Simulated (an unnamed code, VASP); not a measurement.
# Cross-check of BN between VASP and the unnamed code

Wanted: the spread between two codes on one cell, functional and k mesh. The cell is taken from a series of runs on this material, whose earlier steps may have relaxed, scaled, displaced or heated it; both programs get it as it stands.

Program: the unnamed code. Level of theory: plane waves, with VASP 6.6.1 beside it; PBE with D3(BJ). Results are calculated unless marked as measured.

**1. Starting point**

It takes space group P6_3mc (No. 186, hexagonal). The conventional cell has a = 2.554 Å, b = 2.554 Å, c = 4.227 Å, α = 90.00°, β = 90.00°, γ = 120.00°. Nearest to B lie 4 N at 1.57 to 1.58 Å. Nearest to N lie 4 B at 1.57 to 1.58 Å. Farther neighbours and most contacts between anions are not listed.

**2. VASP: single point, PBE with D3(BJ)**

A single point takes one fixed geometry, so differences don't come from the geometry; what else differs is listed under the comparison.

Lines of VASP's logs that name or quote its potential files are left out.

Contents of INCAR:

```
SYSTEM = BN
PREC = Accurate
ENCUT = 600
EDIFF = 1E-06
NELM = 120
ISMEAR = 0
SIGMA = 0.1
LREAL = .FALSE.
ALGO = Normal
GGA = PE
IVDW = 12
NBANDS = 14
LORBIT = 11
LWAVE = .FALSE.
LCHARG = .FALSE.
ISIF = 2
LASPH = .TRUE.
GGA_COMPAT = .FALSE.
EFERMI = MIDGAP
```

Contents of POSCAR:

```
BN
1.0
    2.5539396017      0.0000000000      0.0000000000
   -1.2769698009      2.2117765748      0.0000000000
    0.0000000000      0.0000000000      4.2268550000
B N
2 2
Direct
    0.6666666567      0.3333333233      0.9997240000
    0.3333333233      0.6666666567      0.4997240000
    0.6666666567      0.3333333233      0.6252760000
    0.3333333233      0.6666666567      0.1252760000
```

Contents of KPOINTS:

```
Automatic mesh
0
Gamma
9 9 4
0 0 0
```

Potentials, in the order of the species: B and N (PBE family, release 64).

Started as:

```sh
mpirun -np 1 vasp_std
```

Numbers of over 12 decimals in the logs are rounded to 6 here.

Log:

```text
[banner, memory and clock lines left out]
running    1 mpi-ranks, on    1 nodes
 distrk:  each k-point on    1 cores,    1 groups
 distr:  one band on    1 cores,    1 groups

 POSCAR found type information on POSCAR B N
 POSCAR found :  2 types and       4 ions
 LDA part: xc-table for (Slater+PW92), standard interpolation
 POSCAR, INCAR and KPOINTS ok, starting setup
 FFT: planning ... GRIDC
 FFT: planning ... GRID_SOFT
 FFT: planning ... GRID
 WAVECAR not read
 entering main loop
       N       E                     dE             d eps       ncg     rms          rms(c)
DAV:   1     0.524224717633E+02    0.52422E+02   -0.93374E+03  1008   0.125E+03
DAV:   2    -0.339051359162E+02   -0.86328E+02   -0.80552E+02  1402   0.283E+02
DAV:   3    -0.367404283128E+02   -0.28353E+01   -0.28244E+01  1410   0.486E+01
DAV:   4    -0.367526217094E+02   -0.12193E-01   -0.12192E-01  1086   0.341E+00
DAV:   5    -0.367527139114E+02   -0.92202E-04   -0.92199E-04  1394   0.269E-01    0.938E+00
DAV:   6    -0.350007370896E+02    0.17520E+01   -0.35785E+00  1304   0.164E+01    0.443E+00
DAV:   7    -0.348686421412E+02    0.13209E+00   -0.26869E-01  1152   0.474E+00    0.271E+00
DAV:   8    -0.348407155754E+02    0.27927E-01   -0.63947E-02  1086   0.218E+00    0.248E-01
DAV:   9    -0.348394812069E+02    0.12344E-02   -0.24835E-03  1278   0.579E-01    0.129E-01
DAV:  10    -0.348397533892E+02   -0.27218E-03   -0.44356E-04  1176   0.186E-01    0.277E-02
DAV:  11    -0.348397582854E+02   -0.48962E-05   -0.58480E-05  1290   0.694E-02    0.141E-02
DAV:  12    -0.348397591749E+02   -0.88950E-06   -0.77077E-06  1290   0.273E-02
   1 F= -.35667664E+02 E0= -.35667664E+02  d E =0.000000E+00
```

OUTCAR, selected parts (step 2):

```text
ion  position               nearest neighbor table
   1  0.667  0.333  1.000-   4 1.57   4 1.57   4 1.57   3 1.58
   2  0.333  0.667  0.500-   3 1.57   3 1.57   3 1.57   4 1.58
   3  0.667  0.333  0.625-   2 1.57   2 1.57   2 1.57   1 1.58
   4  0.333  0.667  0.125-   1 1.57   1 1.57   1 1.57   2 1.58

  LATTYP: Found a hexagonal cell.
 ALAT       =     2.5539396017
 C/A-ratio  =     1.6550332659

 Subroutine GETGRP returns: Found 12 space group operations
 (whereof  6 operations were pure point group operations)

The static configuration has the point symmetry C_3v.
 The point group associated with its full space group is C_6v.

 Found     36 irreducible k-points:

   k-points           NKPTS =     36   k-points in BZ     NKDIM =     36   number of bands    NBANDS=     14

   dimension x,y,z NGX =    20 NGY =   20 NGZ =   36
   dimension x,y,z NGXF=    40 NGYF=   40 NGZF=   72

   ENCUT  =  600.0 eV  44.10 Ry    6.64 a.u.   5.10  5.10  8.44*2*pi/ulx,y,z

   NELECT =      16.0000    total number of electrons

 k-points in reciprocal lattice and weights: Automatic mesh
   0.00000000  0.00000000  0.00000000       0.003
   0.11111111  0.00000000  0.00000000       0.019
   0.22222222  0.00000000  0.00000000       0.019
   0.33333333  0.00000000  0.00000000       0.019
   0.44444444  0.00000000  0.00000000       0.019
   0.11111111  0.11111111  0.00000000       0.019
   0.22222222  0.11111111  0.00000000       0.037
   0.33333333  0.11111111  0.00000000       0.037
   0.44444444  0.11111111  0.00000000       0.019
[...]
0.33333333  0.22222222  0.50000000       0.037
   0.33333333  0.33333333  0.50000000       0.006

 average (electrostatic) potential at core
       1 -24.6250       2 -24.6250       3 -60.5075       4 -60.5075

 E-fermi :  10.0300

 k-point     1 :       0.0000    0.0000    0.0000
  band No.  band energies     occupation
    ...
      4       5.3329      2.00000
      5       5.3329      2.00000
      6       7.1567      2.00000
      7       7.4319      2.00000
      8       7.4319      2.00000
      9      15.7659      0.00000
     10      15.7659      0.00000
     11      15.9612      0.00000
     12      16.8492      0.00000
     13      18.0619      0.00000
    ...

 k-point     2 :       0.1111    0.0000    0.0000
  band No.  band energies     occupation
    ...
      4       4.1649      2.00000
      5       4.8604      2.00000
      6       6.4570      2.00000
      7       6.8955      2.00000
      8       7.1572      2.00000
      9      15.3810      0.00000
     10      16.2757      0.00000
     11      16.3454      0.00000
     12      17.6703      0.00000
     13      18.7662      0.00000
    ...

 k-point     3 :       0.2222    0.0000    0.0000
  band No.  band energies     occupation
    ...
      4       1.6863      2.00000
      5       3.9006      2.00000
      6       4.2925      2.00000
      7       6.1063      2.00000
      8       6.4824      2.00000
      9      14.8230      0.00000
     10      16.7722      0.00000
     11      17.2648      0.00000
     12      18.2793      0.00000
     13      19.6160      0.00000
    ...

 Edisp (eV)   -0.82790

  Total      -0.80556    -0.80556    -0.92276     0.00000     0.00000     0.00000
  in kB     -54.05523   -54.05523   -61.91963     0.00000     0.00000     0.00000
  external pressure =      -56.68 kB  Pullay stress =        0.00 kB

  energy-cutoff  :      600.00
  volume of cell :       23.88
      direct lattice vectors                 reciprocal lattice vectors
     2.553939602  0.000000000  0.000000000     0.391551938  0.226062617  0.000000000
    -1.276969801  2.211776575  0.000000000     0.000000000  0.452125233  0.000000000
     0.000000000  0.000000000  4.226855000     0.000000000  0.000000000  0.236582518

 POSITION                                       TOTAL-FORCE (eV/Angst)
 -----------------------------------------------------------------------------------
      1.27697      0.73726      4.22569         0.000000     -0.000000      0.016118
     -0.00000      1.47452      2.11226         0.000000     -0.000000      0.016118
      1.27697      0.73726      2.64295         0.000000     -0.000000     -0.016118
     -0.00000      1.47452      0.52952        -0.000000      0.000000     -0.016118
 -----------------------------------------------------------------------------------
    total drift:                                0.000017      0.000030      0.000525

  FREE ENERGIE OF THE ION-ELECTRON SYSTEM (eV)
  ---------------------------------------------------
  free  energy   TOTEN  =       -35.6676639692 eV

  energy  without entropy=      -35.6676639692  energy(sigma->0) =      -35.66766397

 total charge
# of ion       s       p       d       tot
------------------------------------------
    1        0.674   1.344   0.000   2.018
    2        0.674   1.344   0.000   2.018
    3        1.211   2.744   0.000   3.955
    4        1.211   2.744   0.000   3.955
--------------------------------------------------
tot          3.769   8.178   0.000  11.947

[... 3 further parts left out ...]
```

The run ends at a pressure of -5.67 GPa, with forces up to 0.016 eV/Å.

**3. The unnamed code: single point, PBE with D3(BJ)**

The unnamed code runs on its PAW soft_1 files.

The same cell, functional, mesh and smearing now go to the unnamed code, which takes its cutoff from its data sets.

Contents of input.yaml:

```yaml
crystal:
  lattice:
    - [2.5539396017, 0.0, 0.0]
    - [-1.2769698009, 2.2117765748, 0.0]
    - [0.0, 0.0, 4.226855]
  atoms:
    - { symbol: B, position: [0.66666667, 0.33333333, 0.999724] }
    - { symbol: B, position: [0.33333333, 0.66666667, 0.499724] }
    - { symbol: "N", position: [0.66666667, 0.33333333, 0.625276] }
    - { symbol: "N", position: [0.33333333, 0.66666667, 0.125276] }
kpoints:
  mp_grid: { grid: [9, 9, 4] }
hamiltonian:
  xc: pbe
  dispersion: d3bj
  pseudopotentials: { kind: paw, paw: { folder: soft_1 } }
scf:
  occupations: { method: gaussian, width: 0.1 }
output:
  forces: true
  stress: true
  eigenvalues: true
```

Started as:

```sh
dft run input.yaml --threads 4 --pin off --max-ram 10240MiB --backend cpu --events-out ev --progress --plain --runs-dir out
```

Log:

```text
Engine: dft, x86_64-unknown-linux-gnu
Pseudopotentials: kind: paw
Pseudopotential: B, paw, valence charge 3, recommended cutoff 420 eV (normal), soft_1/B.paw
Pseudopotential: N, paw, valence charge 5, recommended cutoff 420 eV (normal), soft_1/N.paw
Functional definition: PBE
  parameter kappa = 0.804
  parameter beta = 0.066725
  exchange = pbe_x(kappa = kappa, mu = beta*pi^2/3)
  correlation = pbe_c(beta = beta)
Crystal: 4 atoms, lattice volume = 23.876 Å³
Basis set: ecut = 420 eV, 465 PW (Γ), exchange–correlation on 36×36×60 points (8 copies of the dense FFT grid, shifted against one another)
Bands: 12, of which v1, the nominal top of the filled ones, is band 8 counted from 1 (7 counted from 0)
Symmetry: 12 space group operations
Space group: P63mc (ITA 186), of the structure as read, at distance tolerance 2.9e-5 Å
k-points: 36 of 324 (time reversal used)
Non-local potential: B, projectors of the file, l = 0: 2, l = 1: 2, l = 2: 1
Non-local potential: N, projectors of the file, l = 0: 2, l = 1: 2, l = 2: 1
PAW form: soft (Blöchl's): semilocal exchange-correlation on the pseudo side does not see the compensation charge
PAW one-centre angular grid: B, 110 points (default); XC on 64 Gauss nodes
PAW one-centre angular grid: N, 110 points (default); XC on 64 Gauss nodes
Initial density: superposition of atomic densities (chi_scale 0.1, normalization cell, long waves kept (reshape's long-wave potential 0.00 eV rms))
Initial wavefunctions: pseudopotential atomic-orbital guess
Functional: x = pbe(κ = 0.804, μ = 0.219515), c = pbe(β = 0.066725)
SCF iter   1: F=—  HF=-1086.609261 eV  |F-HF|=—  |Δ(HF+E_count)|=         —  Δρ=1.44e-1  dr2=4.02e0  ethr=3.10e-3  ⟨swp⟩=4.1  Hψ=2171  notcnv=0
preconditioner: auto → none  [insulator: Δε(μ)=6.654 eV  Ē_g=18.018 eV  σ=0.100 eV  W_gap=1.00  n_scr=2 (ndim 8)  ℏωp=30.4 eV  f_vac=0.000  D(μ)=0.00/eV (n_scr^D=0)  ε∞_Penn≈3.8]
SCF iter   2: F=—  HF=-1085.430273 eV  |F-HF|=—  |Δ(HF+E_count)|=    1.18e0  Δρ=6.36e-2  dr2=5.27e-1  ethr=3.10e-3  ⟨swp⟩=2.4  Hψ=1165  notcnv=0
SCF iter   3: F=—  HF=-1085.325311 eV  |F-HF|=—  |Δ(HF+E_count)|=   1.05e-1  Δρ=2.31e-2  dr2=7.53e-2  ethr=3.10e-3  ⟨swp⟩=2.4  Hψ=807  notcnv=0
SCF iter   4: F=—  HF=-1085.319194 eV  |F-HF|=—  |Δ(HF+E_count)|=   6.12e-3  Δρ=2.86e-3  dr2=7.59e-4  ethr=4.71e-4  ⟨swp⟩=3.0  Hψ=857  notcnv=0
SCF iter   5: F=—  HF=-1085.319456 eV  |F-HF|=—  |Δ(HF+E_count)|=   2.62e-4  Δρ=3.69e-4  dr2=1.83e-5  ethr=4.75e-6  ⟨swp⟩=2.5  Hψ=740  notcnv=0
SCF iter   6: F=—  HF=-1085.319431 eV  |F-HF|=—  |Δ(HF+E_count)|=   2.56e-5  Δρ=1.96e-5  dr2=2.56e-8  ethr=6.25e-10  ⟨swp⟩=4.6  Hψ=2584  notcnv=0
SCF iter   7: F=-1085.319431 eV  HF=-1085.319431 eV  |F-HF|=9.61e-10  |Δ(HF+E_count)|=   4.23e-8  Δρ=2.97e-6  dr2=1.65e-9  ethr=1.60e-10  ⟨swp⟩=1.6  Hψ=1338  notcnv=0
SCF 1 converged in 7 iterations: F = -1085.319431 eV  dr2 = 1.65e-9
  greatest PAW one-centre occupation: 0.789 electrons in one spin orbital (limit 2), on the N atom at site 3 (counted from 0), in its partial waves of l = 0
SCF converged after 7 iterations
Free energy (F): -1085.319431 eV
Harris-Foulkes:  -1085.319431 eV  (|F-HF|=9.61e-10)
Internal energy: -1085.319431 eV  (E = F + TS)
E sigma→0 (E₀):  -1085.319431 eV
Fermi energy:    13.761954 eV
--- Per-component energies (eV) ---
  E_band       = 50.873826
  E_kinetic    = 366.182887
  E_local      = -321.736506  (includes V_loc(G=0)·N_el)
  E_nonlocal   = 84.316388
  E_hartree    = 99.490447
  E_xc         = -186.195151
  E_vxc        = -230.239938  (∫ρ·V_xc dr)
  E_paw        = -413.219824  (= ΣΔE_a)
  E_vpaw       = -46.630930  (= ΣTr[D̂ρ^β])
  E_aug_tail   = 0.001809  (compensation charges beyond the density's cutoff)
  E_ewald      = -713.331445
  E_disp       = -0.828037  (pairwise vdW)
  E_smearing   = -0.000000  (= −TS)
  E_closure    = 0.000000  (closes the sum)
  Σ components = -1085.319431   (vs F -1085.319431, Δ=0.00e0)
--- Forces (eV/Å), atoms counted from 1 ---
  atom   1  B     -0.00000000     0.00000000     0.01956493
  atom   2  B      0.00000000    -0.00000000     0.01956493
  atom   3  N     -0.00000000    -0.00000000    -0.01955998
  atom   4  N      0.00000000     0.00000000    -0.01955998
  max |Σ_I F_I| component: 9.90e-6 eV/Å
--- Stress (GPa, compression-positive) ---
       -5.575176      -0.000000       0.000000
       -0.000000      -5.575176       0.000000
        0.000000       0.000000      -6.298544
  P = ⅓ Tr σ = -5.8163 GPa (-58.163 kbar)
--- Band table (eV; the first three rows and the last of 36) ---
  k-point 0: bands = [... 4 lower, 9.0588, 10.8834, 11.1578, 11.1578, 19.4990, 19.4990, 19.6882, 20.5623]
  k-point 1: bands = [... 4 lower, 9.3161, 9.3161, 10.7853, 10.7853, 19.9335, 19.9335, 20.3194, 20.5624]
  k-point 2: bands = [... 4 lower, 9.9954, 9.9954, 9.9954, 9.9954, 20.5610, 20.5610, 21.0411, 21.0411]
  k-point 35: bands = [... 4 lower, 3.5126, 3.5126, 8.1467, 8.1467, 20.4019, 20.4019, 21.3006, 21.3006]
```

Run time: 0.34 s. Hardware: 4 threads of Intel Xeon Platinum 8375C at 2.90GHz (Ice Lake), shared host; peak memory 0.52 GiB.

The run ends at a pressure of -5.82 GPa, with forces up to 0.020 eV/Å.

**4. Differences**

Known differences besides the potentials themselves: the cutoff is 420 eV in the unnamed code and 600 eV in VASP. Total energies have different zeros and are not compared.

The two programs side by side:

| quantity | unnamed code | VASP | difference |
| --- | --- | --- | --- |
| pressure (GPa) | -5.82 | -5.67 | -0.15 |
| gap on the k mesh (eV) | 5.208 | 5.196 | +0.012 |

The largest component of a force difference here is 3 meV/Å. A gap on the mesh is an upper bound, since the band edges may lie between its points.

**5. What came out**

```json
{"difference in gap on the k mesh (single point, PBE with D3(BJ))": "0.012 eV"}
```

The difference in gap on the k mesh is 0.012 eV (single point, PBE with D3(BJ)), within the 0.08 eV picked in this series as the mark of a large difference. Such differences can come from data sets, numerical settings and the points named under the comparisons, not from the functional's error against experiment.

[Lines on the potential files, build, host, timing and source positions are cut from VASP's logs without a mark.]

[Logs are printed without paths, hosts, clocks, repeated set-up lines and the standing remarks that a program may print on its own settings, such as how far it seeks lower states.]

[Hosts, paths, dates, database ids (printed as entryN), source tags and the programs' standing remarks are cut or masked in the printed files.]

[VASP runs that did not converge can be left out without a line of their own.]
